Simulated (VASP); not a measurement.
## Li2ZnCl4: electric field gradients with PBE

The system is Li2ZnCl4.

```
Li Zn Cl
1.0
     0.00000    5.17290    5.17290
     5.17290    0.00000    5.17290
     5.17290    5.17290    0.00000
Li Zn Cl
4 2 8
Direct
  0.12500 0.12500 0.12500
  0.62500 0.12500 0.12500
  0.12500 0.12500 0.62500
  0.12500 0.62500 0.12500
  0.75000 0.75000 0.75000
  0.50000 0.50000 0.50000
  0.87853 0.87853 0.87853
  0.88560 0.37147 0.37147
  0.87853 0.87853 0.36440
  0.37147 0.88560 0.37147
  0.36440 0.87853 0.87853
  0.37147 0.37147 0.37147
  0.87853 0.36440 0.87853
  0.37147 0.37147 0.88560
```

The cell comes from a database or a generator and needn't be the stable form of this composition.

| Property | Result |
| --- | --- |
| Program | VASP 6.6.1 |
| Task | electric field gradients |
| Functional | PBE |
| Potentials or basis | VASP PAW PBE potentials, release 64 (Li_sv, Zn, Cl) |
| Cutoff | 520 eV |
| k mesh | 3 × 3 × 3 |
| Occupations | gaussian, width 0.01 eV |
| Spin | no spin polarisation |
| Dipole correction | no |
| Further INCAR settings | ALGO = Fast; EDIFF = 1e-08; NBANDS = 59 |

```yaml
Largest_force: 0.016 eV/Å
Band_gap_on_the_k_mesh: 4.20 eV, direct
```

Forces in eV/Å, atoms in the order of the input:
```
Li   0.000  0.000  0.000
Li   0.000  0.000  0.000
Li   0.000  0.000  0.000
Li   0.000  0.000  0.000
Zn   0.000  0.000  0.000
Zn   0.000  0.000  0.000
Cl   0.009  0.009  0.009
Cl  -0.009  0.009  0.009
Cl  -0.009 -0.009  0.009
Cl   0.009 -0.009  0.009
Cl   0.009 -0.009 -0.009
Cl  -0.009 -0.009 -0.009
Cl  -0.009  0.009 -0.009
Cl   0.009  0.009 -0.009
```

Levels at points of the mesh, in eV from the valence-band top:
```csv
k point,band 43,band 44,band 45,band 46,band 47,band 48,band 49,band 50
"(0.00, 0.00, 0.00)",-0.20,0.00,0.00,0.00,4.20,4.34,6.79,6.79
```

Electric field gradients, principal values (V/Å²):
| atom | Vxx | Vyy | Vzz |
| --- | --- | --- | --- |
| 1 Li | -0.235 | -0.235 | 0.471 |
| 2 Li | -0.235 | -0.236 | 0.471 |
| 3 Li | -0.235 | -0.236 | 0.471 |
| 4 Li | -0.235 | -0.236 | 0.471 |
| 5 Zn | 0.002 | 0.002 | -0.003 |
| 6 Zn | 0.002 | 0.002 | -0.003 |
| 7 Cl | -60.834 | -60.834 | 121.667 |
| 8 Cl | -60.832 | -60.834 | 121.666 |
| 9 Cl | -60.832 | -60.834 | 121.666 |
| 10 Cl | -60.832 | -60.834 | 121.666 |
| 11 Cl | -60.832 | -60.834 | 121.666 |
| 12 Cl | -60.834 | -60.834 | 121.667 |
| 13 Cl | -60.832 | -60.834 | 121.666 |
| 14 Cl | -60.832 | -60.834 | 121.666 |

It took 6.6 min on 1 thread of Intel(R) Xeon(R) Platinum 8488C (Sapphire Rapids), with other jobs on the host, peak memory 0.4 GiB.

 As with any semilocal functional, this PBE gap is likely too small.
